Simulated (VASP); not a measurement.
# Ga with r2SCAN: from relaxation to properties, part 3 of 5

Aim: relax Ga, then compute properties on the relaxed cell. The start is a cell from a database of measured crystal structures.

VASP 6.6.1; r2SCAN; plane waves and PAW (Ga_d).

So far. Step 3 (Second relaxation): It ends with a largest force of 0.008 eV/Å and a pressure of 0.04 GPa. The volume moved by only 0.13 %, so the volume is settled. Step 4 (Single point with fields (r2SCAN)): In this run the pressure is -0.32 GPa, with stress components up to 0.38 GPa and forces up to 0.008 eV/Å, so either the cell is not fully relaxed at these settings or the loop stopped before the stress settled.

## (5) Band structure (r2SCAN)

The mesh alone shows little of the dispersion and can miss band extrema, so KPOINTS_OPT adds a path through the symmetry points after the self-consistent cycle.

Input file INCAR:

```
SYSTEM = Ga
PREC = Accurate
ENCUT = 400
EDIFF = 1E-06
NELM = 100
ISMEAR = 1
SIGMA = 0.2
LREAL = .FALSE.
ALGO = Normal
METAGGA = R2SCAN
LASPH = .TRUE.
NBANDS = 40
LORBIT = 11
LWAVE = .FALSE.
LCHARG = .FALSE.
KPAR = 4
```

Input file POSCAR:

```
Ga
1.0
    2.2334375788     -3.7826076461      0.0000000000
    2.2334375788      3.7826076461      0.0000000000
    0.0000000000      0.0000000000      4.4963392486
Ga
4
Direct
    0.8439672432      0.1560327568      0.9141603269
    0.3439672432      0.6560327568      0.5858396731
    0.1560327568      0.8439672432      0.0858396731
    0.6560327568      0.3439672432      0.4141603269
```

Input file KPOINTS:

```
Automatic mesh
0
Gamma
5 5 4
0 0 0
```

Input file KPOINTS_OPT:

```
Line mode
16
Line-mode
Reciprocal
  0.00000000   0.00000000   0.00000000 GAMMA
  0.33715756   0.33715756   0.00000000 X

  0.33715756   0.33715756   0.00000000 X
  0.00000000   0.50000000   0.00000000 S

  0.00000000   0.50000000   0.00000000 S
  0.00000000   0.50000000   0.50000000 R

  0.00000000   0.50000000   0.50000000 R
  0.33715756   0.33715756   0.50000000 A

  0.33715756   0.33715756   0.50000000 A
  0.00000000   0.00000000   0.50000000 Z

  0.00000000   0.00000000   0.50000000 Z
  0.00000000   0.00000000   0.00000000 GAMMA

  0.00000000   0.00000000   0.00000000 GAMMA
 -0.50000000   0.50000000   0.00000000 Y

 -0.50000000   0.50000000   0.00000000 Y
 -0.33715756   0.66284244   0.00000000 X1

 -0.33715756   0.66284244   0.00000000 X1
 -0.33715756   0.66284244   0.50000000 A1

 -0.33715756   0.66284244   0.50000000 A1
 -0.50000000   0.50000000   0.50000000 T

 -0.50000000   0.50000000   0.50000000 T
 -0.50000000   0.50000000   0.00000000 Y

  0.00000000   0.00000000   0.50000000 Z
 -0.50000000   0.50000000   0.50000000 T
```

The projector-augmented-wave data sets are Ga_d (PBE family, release 64).

Launch:

```bash
> mpirun -np 4 vasp_std
```

What it wrote:

```text
[... set-up lines as in an earlier step ...]
 entering main loop
       N       E                     dE             d eps       ncg     rms          rms(c)
DAV:   1     0.341248317798E+03    0.34125E+03   -0.21132E+04  2432   0.221E+03
DAV:   2     0.256297980794E+01   -0.33869E+03   -0.32129E+03  2168   0.503E+02
DAV:   3    -0.489205995300E+02   -0.51484E+02   -0.50966E+02  2464   0.139E+02
DAV:   4    -0.506385599082E+02   -0.17180E+01   -0.17161E+01  2544   0.292E+01
DAV:   5    -0.506722882588E+02   -0.33728E-01   -0.33726E-01  2696   0.419E+00    0.259E+00
DAV:   6    -0.458338547483E+02    0.48384E+01   -0.12141E+00  2704   0.122E+01    0.148E+00
DAV:   7    -0.458484686054E+02   -0.14614E-01   -0.78420E-02  2512   0.277E+00    0.726E-01
DAV:   8    -0.458580271526E+02   -0.95585E-02   -0.22384E-02  2896   0.101E+00    0.142E-01
DAV:   9    -0.458567314149E+02    0.12957E-02   -0.78181E-03  2520   0.108E+00    0.370E-02
DAV:  10    -0.458566933361E+02    0.38079E-04   -0.49926E-04  2336   0.134E-01    0.305E-02
DAV:  11    -0.458566269841E+02    0.66352E-04   -0.15454E-04  2984   0.150E-01    0.846E-03
DAV:  12    -0.458566364735E+02   -0.94894E-05   -0.47741E-05  3160   0.708E-02    0.283E-03
DAV:  13    -0.458566369737E+02   -0.50019E-06   -0.40323E-06  2088   0.140E-02
   1 F= -.45856637E+02 E0= -.45855321E+02  d E =-.394746E-02
 Start KPOINTS_OPT (optional k-point list driver)
k-point batch [1-27\192]
       N       E                     dE             ncg
DAV:   1    -0.811079219040E+02   -0.25347E+05     2448
DAV:   2    -0.941895949460E+04   -0.93379E+04     2200
DAV:   3    -0.108087001573E+05   -0.13897E+04     2472
DAV:   4    -0.108541832056E+05   -0.45483E+02     2472
DAV:   5    -0.108551203875E+05   -0.93718E+00     2672
DAV:   6    -0.108551583663E+05   -0.37979E-01     2944
DAV:   7    -0.108551591731E+05   -0.80686E-03     2808
DAV:   8    -0.108551591816E+05   -0.84999E-05     2176
DAV:   9    -0.108551591821E+05   -0.44205E-06     1544
[...]
k-point batch [190-192\192]
       N       E                     dE             ncg
DAV:   1     0.291856832971E+05   -0.47150E+04      264
DAV:   2     0.281465999815E+05   -0.10391E+04      240
DAV:   3     0.279995630274E+05   -0.14704E+03      264
DAV:   4     0.279951407088E+05   -0.44223E+01      304
DAV:   5     0.279950525778E+05   -0.88131E-01      288
DAV:   6     0.279950500562E+05   -0.25216E-02      360
DAV:   7     0.279950500318E+05   -0.24376E-04      296
DAV:   8     0.279950500311E+05   -0.65584E-06      280
```

Elapsed: 2.8 min, on 4 MPI ranks of AMD EPYC 9R45, shared host; peak memory 0.75 GiB.

OUTCAR, selected parts (step 5):

```text
   k-points           NKPTS =     27   k-points in BZ     NKDIM =     27   number of bands    NBANDS=     40

   NELECT =      52.0000    total number of electrons

 E-fermi :   5.2113

 k-point     1 :       0.0000    0.0000    0.0000
  band No.  band energies     occupation
    ...
     22       0.7541      2.00000
     23       1.1395      2.00000
     24       3.2293      2.00000
     25       3.5901      2.00000
     26       4.3507      2.00000
     27       6.1351     -0.00000
     28       6.3235     -0.00000
     29       6.4572     -0.00000
     30      10.7906      0.00000
     31      10.9433      0.00000
    ...

  Total       -0.1413644     -0.0941201     -0.1000709      0.0000000      0.0000000      0.0000000
  in kB       -2.9812366     -1.9849004     -2.1103972      0.0000000      0.0000000      0.0000000
  external PRESSURE =      -2.3588447 kB  Pullay stress =       0.0000000 kB

 POSITION                                       TOTAL-FORCE (eV/Angst)
 -----------------------------------------------------------------------------------
      2.23344     -2.60219      4.11037         0.000000     -0.007842     -0.000769
      2.23344      1.18042      2.63413         0.000000     -0.007842      0.000769
      2.23344      2.60219      0.38596         0.000000      0.007842      0.000769
      2.23344     -1.18042      1.86221         0.000000      0.007842     -0.000769
 -----------------------------------------------------------------------------------
    total drift:                                0.000000     -0.000000     -0.000000

  FREE ENERGIE OF THE ION-ELECTRON SYSTEM (eV)
  ---------------------------------------------------
  free  energy   TOTEN  =       -45.8566369737 eV

  energy  without entropy=      -45.8526895098  energy(sigma->0) =      -45.85532115

[... 9 parts as in an earlier step ...]

[... 7 further parts left out ...]
```

Spin-orbit coupling is off here; it would split degenerate levels.

Numbers from this step:

```yaml
bands: 40
pressure: -0.2359 GPa
```

Electronic bands along the path, in eV, zero at the Fermi level; # counts the bands kept:

| point | #3 | #4 | #5 | #6 | #7 | #8 | #9 | #10 |
| --- | --- | --- | --- | --- | --- | --- | --- | --- |
| Γ | -4.07 | -1.98 | -1.62 | -0.86 | 0.92 | 1.11 | 1.25 | 5.58 |
| 0.47 of the way | -4.85 | -3.26 | -1.83 | -0.35 | 1.27 | 2.60 | 3.03 | 3.76 |
| X | -6.91 | -1.33 | -1.25 | -0.26 | 0.01 | 1.16 | 2.13 | 3.04 |
| 0.53 of the way | -5.54 | -1.72 | -1.50 | -1.48 | 0.81 | 1.10 | 2.95 | 3.49 |
| S | -3.61 | -3.61 | -1.63 | -1.63 | 0.88 | 0.88 | 4.48 | 4.48 |
| 0.53 of the way | -5.04 | -5.04 | -2.15 | -2.15 | 1.99 | 1.99 | 4.24 | 4.24 |
| R | -6.71 | -6.71 | -1.72 | -1.72 | 0.72 | 0.72 | 7.73 | 7.73 |
| 0.53 of the way | -6.63 | -6.63 | -3.09 | -3.09 | 2.76 | 2.76 | 6.28 | 6.28 |
| A | -6.40 | -6.40 | -3.91 | -3.91 | 4.38 | 4.38 | 5.49 | 5.49 |
| 0.53 of the way | -4.27 | -4.27 | -1.70 | -1.70 | 2.60 | 2.60 | 3.76 | 3.76 |
| Z | -0.15 | -0.15 | -0.03 | -0.03 | 0.13 | 0.13 | 2.21 | 2.21 |
| 0.47 of the way | -1.42 | -1.12 | -0.95 | -0.51 | 0.87 | 1.02 | 1.82 | 3.96 |
| Γ | -4.07 | -1.98 | -1.62 | -0.86 | 0.92 | 1.11 | 1.25 | 5.58 |
| 0.47 of the way | -4.32 | -2.92 | -2.62 | -2.03 | 1.86 | 2.78 | 3.67 | 4.48 |
| Y | -4.25 | -3.62 | -1.83 | -1.76 | 1.11 | 1.27 | 3.72 | 4.02 |
| 0.47 of the way | -6.07 | -1.79 | -1.67 | -1.63 | 1.46 | 1.48 | 1.92 | 2.68 |
| X1 | -6.91 | -1.33 | -1.25 | -0.26 | 0.01 | 1.16 | 2.13 | 3.04 |
| 0.47 of the way | -6.68 | -4.17 | -2.92 | -1.94 | 2.86 | 3.07 | 3.86 | 3.93 |
| A1 | -6.40 | -6.40 | -3.91 | -3.91 | 4.38 | 4.38 | 5.49 | 5.49 |
| 0.47 of the way | -5.70 | -5.70 | -3.40 | -3.40 | 1.70 | 1.70 | 6.89 | 6.89 |
| T | -5.65 | -5.65 | -1.47 | -1.47 | -0.93 | -0.93 | 7.19 | 7.19 |
| 0.47 of the way | -5.27 | -4.53 | -2.99 | -1.24 | 0.71 | 0.84 | 3.36 | 4.96 |
| Y | -4.25 | -3.62 | -1.83 | -1.76 | 1.11 | 1.27 | 3.72 | 4.02 |
| jump to Z | -0.15 | -0.15 | -0.03 | -0.03 | 0.13 | 0.13 | 2.21 | 2.21 |
| 0.53 of the way | -3.59 | -3.59 | -0.99 | -0.99 | -0.33 | -0.33 | 4.59 | 4.59 |
| T | -5.65 | -5.65 | -1.47 | -1.47 | -0.93 | -0.93 | 7.19 | 7.19 |

There is no gap at this level.

## (6) Density of states (r2SCAN)

A density of states needs more k-points than a total energy; ISMEAR = -5 takes tetrahedra, and LORBIT projects the states on the PAW spheres. The mesh is finer than in the run before.

Changes to INCAR since step 5:

```diff
@@ -5,3 +5,3 @@
 NELM = 100
-ISMEAR = 1
+ISMEAR = -5
 SIGMA = 0.2
@@ -16 +16,2 @@
 KPAR = 4
+NEDOS = 2001
```

POSCAR is that of step 5.

Input file KPOINTS:

```
Automatic mesh
0
Gamma
8 8 6
0 0 0
```

Launch:

```bash
> mpirun -np 4 vasp_std
```

What it wrote:

```text
[... set-up lines as in an earlier step ...]
 entering main loop
       N       E                     dE             d eps       ncg     rms          rms(c)
DAV:   1     0.341783921693E+03    0.34178E+03   -0.21082E+04  7544   0.221E+03
DAV:   2     0.224086893152E+01   -0.33954E+03   -0.32288E+03  6768   0.503E+02
DAV:   3    -0.488918171697E+02   -0.51133E+02   -0.50606E+02  7720   0.138E+02
DAV:   4    -0.505291195398E+02   -0.16373E+01   -0.16357E+01  7776   0.287E+01
DAV:   5    -0.505621690927E+02   -0.33050E-01   -0.33110E-01  8320   0.416E+00    0.261E+00
DAV:   6    -0.457246963453E+02    0.48375E+01   -0.12202E+00  8376   0.122E+01    0.150E+00
DAV:   7    -0.457380517834E+02   -0.13355E-01   -0.80490E-02  7744   0.280E+00    0.727E-01
DAV:   8    -0.457470231140E+02   -0.89713E-02   -0.22999E-02  9216   0.101E+00    0.142E-01
DAV:   9    -0.457458195558E+02    0.12036E-02   -0.86188E-03  7848   0.115E+00    0.443E-02
DAV:  10    -0.457457145998E+02    0.10496E-03   -0.52117E-04  7304   0.143E-01    0.283E-02
DAV:  11    -0.457456466611E+02    0.67939E-04   -0.11224E-04  9496   0.126E-01    0.912E-03
DAV:  12    -0.457456355349E+02    0.11126E-04   -0.49711E-05  9856   0.771E-02    0.350E-03
DAV:  13    -0.457456334805E+02    0.20544E-05   -0.60905E-06  7408   0.232E-02    0.120E-03
DAV:  14    -0.457456344383E+02   -0.95776E-06   -0.48765E-07  4456   0.761E-03
   1 F= -.45745634E+02 E0= -.45745634E+02  d E =0.000000E+00
 -----------------------------------------------------------------------------
|                                                                             |
|           W    W    AA    RRRRR   N    N  II  N    N   GGGG   !!!           |
|           W    W   A  A   R    R  NN   N  II  NN   N  G    G  !!!           |
|           W    W  A    A  R    R  N N  N  II  N N  N  G       !!!           |
|           W WW W  AAAAAA  RRRRR   N  N N  II  N  N N  G  GGG   !            |
|           WW  WW  A    A  R   R   N   NN  II  N   NN  G    G                |
|           W    W  A    A  R    R  N    N  II  N    N   GGGG   !!!           |
|                                                                             |
|     Tetrahedron method does not include variations of the Fermi             |
|     occupations, so forces and stress will be inaccurate. We suggest        |
|     using a different smearing scheme ISMEAR = 1 or 2 for metals in         |
|     relaxations.                                                            |
|                                                                             |
 -----------------------------------------------------------------------------
```

Elapsed: 1.8 min, on 4 MPI ranks; peak memory 0.9 GiB.

OUTCAR, selected parts (step 6):

```text
   k-points           NKPTS =     84   k-points in BZ     NKDIM =     84   number of bands    NBANDS=     40

   NELECT =      52.0000    total number of electrons

 E-fermi :   5.1166

 k-point     1 :       0.0000    0.0000    0.0000
  band No.  band energies     occupation
    ...
     22       0.7618      2.00000
     23       1.1360      2.00000
     24       3.2233      2.00000
     25       3.5849      2.00000
     26       4.3578      2.00016
     27       6.1404      0.00000
     28       6.3254      0.00000
     29       6.4621      0.00000
     30      10.7858      0.00000
     31      10.9372      0.00000
    ...

  Total       -0.5836872      0.2553422      0.6264098      0.0000000     -0.0000000      0.0000000
  in kB      -12.3093920      5.3849178     13.2103695      0.0000000     -0.0000000      0.0000000
  external PRESSURE =       2.0952984 kB  Pullay stress =       0.0000000 kB

 POSITION                                       TOTAL-FORCE (eV/Angst)
 -----------------------------------------------------------------------------------
      2.23344     -2.60219      4.11037         0.000000     -0.081302      0.011396
      2.23344      1.18042      2.63413         0.000000     -0.081302     -0.011396
      2.23344      2.60219      0.38596         0.000000      0.081302     -0.011396
      2.23344     -1.18042      1.86221         0.000000      0.081302      0.011396
 -----------------------------------------------------------------------------------
    total drift:                                0.000000     -0.000000     -0.000000

  FREE ENERGIE OF THE ION-ELECTRON SYSTEM (eV)
  ---------------------------------------------------
  free  energy   TOTEN  =       -45.7456344383 eV

  energy  without entropy=      -45.7456344383  energy(sigma->0) =      -45.74563444

[... 7 parts as in an earlier step ...]

[... 9 further parts left out ...]
```

On this mesh force components of up to 0.08 eV/Å appear, so the relaxed positions are not converged with the sampling. With tetrahedra the forces and stress of a metal are not exact derivatives of the energy.

This step gave:

- SCF cycles: 14
- irreducible k-points: 84
- free energy (TOTEN): -45.75 eV
- Fermi energy: 5.117 eV
- pressure: 0.2095 GPa
- DOS at the Fermi level: 0.3004 states/eV/cell

The density of states has structure finer than the step of the table below, so its rows give means over 0.5 eV, whole bins alone (the curve runs from -12.0 to 4.93 eV). Peaks (eV: height): total -1.67: 2.22, 1.52: 2.48, 3.33: 2.22, 4.35: 1.93; Ga p -1.60: 0.961, 1.52: 0.731, 3.33: 0.755, 4.35: 0.721; Ga s -9.36: 0.436, -7.62: 0.558, -6.17: 0.535, 1.52: 0.541; Ga d -1.60: 0.0792, 1.52: 0.197, 3.33: 0.211.

States under -12.0 eV and over 4.9 eV are left out. Density of states against energy, zero at the Fermi level; means over each step; values in states/eV/cell:

| energy (eV) | total | Ga p | Ga s | Ga d |
| --- | --- | --- | --- | --- |
| -11.5 | 0.170 | 0.00232 | 0.0905 | 4.0e-4 |
| -11.0 | 0.398 | 0.0108 | 0.208 | 0.00249 |
| -10.5 | 0.548 | 0.0229 | 0.280 | 0.00529 |
| -10.0 | 0.716 | 0.0399 | 0.359 | 0.00982 |
| -9.5 | 0.843 | 0.0585 | 0.414 | 0.0139 |
| -9.0 | 0.780 | 0.0630 | 0.377 | 0.0149 |
| -8.5 | 0.749 | 0.0691 | 0.357 | 0.0163 |
| -8.0 | 0.950 | 0.0958 | 0.449 | 0.0232 |
| -7.5 | 1.09 | 0.118 | 0.512 | 0.0289 |
| -7.0 | 0.897 | 0.108 | 0.410 | 0.0227 |
| -6.5 | 0.669 | 0.0930 | 0.294 | 0.0172 |
| -6.0 | 1.14 | 0.185 | 0.476 | 0.0312 |
| -5.5 | 1.20 | 0.215 | 0.481 | 0.0332 |
| -5.0 | 1.17 | 0.221 | 0.463 | 0.0356 |
| -4.5 | 0.984 | 0.202 | 0.374 | 0.0322 |
| -4.0 | 0.918 | 0.216 | 0.315 | 0.0313 |
| -3.5 | 1.14 | 0.323 | 0.311 | 0.0375 |
| -3.0 | 1.30 | 0.424 | 0.269 | 0.0415 |
| -2.5 | 1.33 | 0.501 | 0.179 | 0.0426 |
| -2.0 | 1.80 | 0.752 | 0.160 | 0.0603 |
| -1.5 | 2.03 | 0.880 | 0.166 | 0.0746 |
| -1.0 | 1.61 | 0.713 | 0.134 | 0.0672 |
| -0.5 | 1.13 | 0.498 | 0.102 | 0.0561 |
| 0.0 | 0.490 | 0.209 | 0.0454 | 0.0287 |
| 0.5 | 0.625 | 0.234 | 0.0894 | 0.0452 |
| 1.0 | 1.39 | 0.461 | 0.284 | 0.103 |
| 1.5 | 2.22 | 0.664 | 0.475 | 0.176 |
| 2.0 | 1.69 | 0.542 | 0.303 | 0.143 |
| 2.5 | 1.38 | 0.459 | 0.227 | 0.122 |
| 3.0 | 1.61 | 0.552 | 0.254 | 0.145 |
| 3.5 | 1.82 | 0.630 | 0.280 | 0.172 |
| 4.0 | 1.70 | 0.626 | 0.215 | 0.171 |
| 4.5 | 1.75 | 0.645 | 0.192 | 0.190 |

Force by atom:

```
atom  x (eV/Å)  y (eV/Å)  z (eV/Å)    size
 Ga1    0.0000   -0.0813    0.0114  0.0821
 Ga2    0.0000   -0.0813   -0.0114  0.0821
 Ga3    0.0000    0.0813   -0.0114  0.0821
 Ga4    0.0000    0.0813    0.0114  0.0821
```

The finer mesh and the other smearing move the Fermi level by -0.09 eV from the 5×5×4 run, one measure of the sampling error in the zero of the bands above. Of the states within 0.3 eV of the Fermi level, the largest shares in the PAW spheres are Ga p 43 %, Ga s 9 % and Ga d 6 %. The rest lies in smaller channels or between the spheres.

[end of part 3 of 5]

[Lines on the potential files, build, host, timing and source positions are cut from VASP's logs without a mark.]

[Logs are printed without paths, hosts, clocks, repeated set-up lines and the standing remarks that a program may print on its own settings, such as how far it seeks lower states.]

[Hosts, paths, dates, database ids (printed as entryN), source tags and the programs' standing remarks are cut or masked in the printed files.]

[A measured line is paired with the nearest computed mode of its activity, which favours agreement.]

[In band tables of VASP the shares of atoms and orbitals are scaled to a sum of 1 inside the atoms' spheres.]
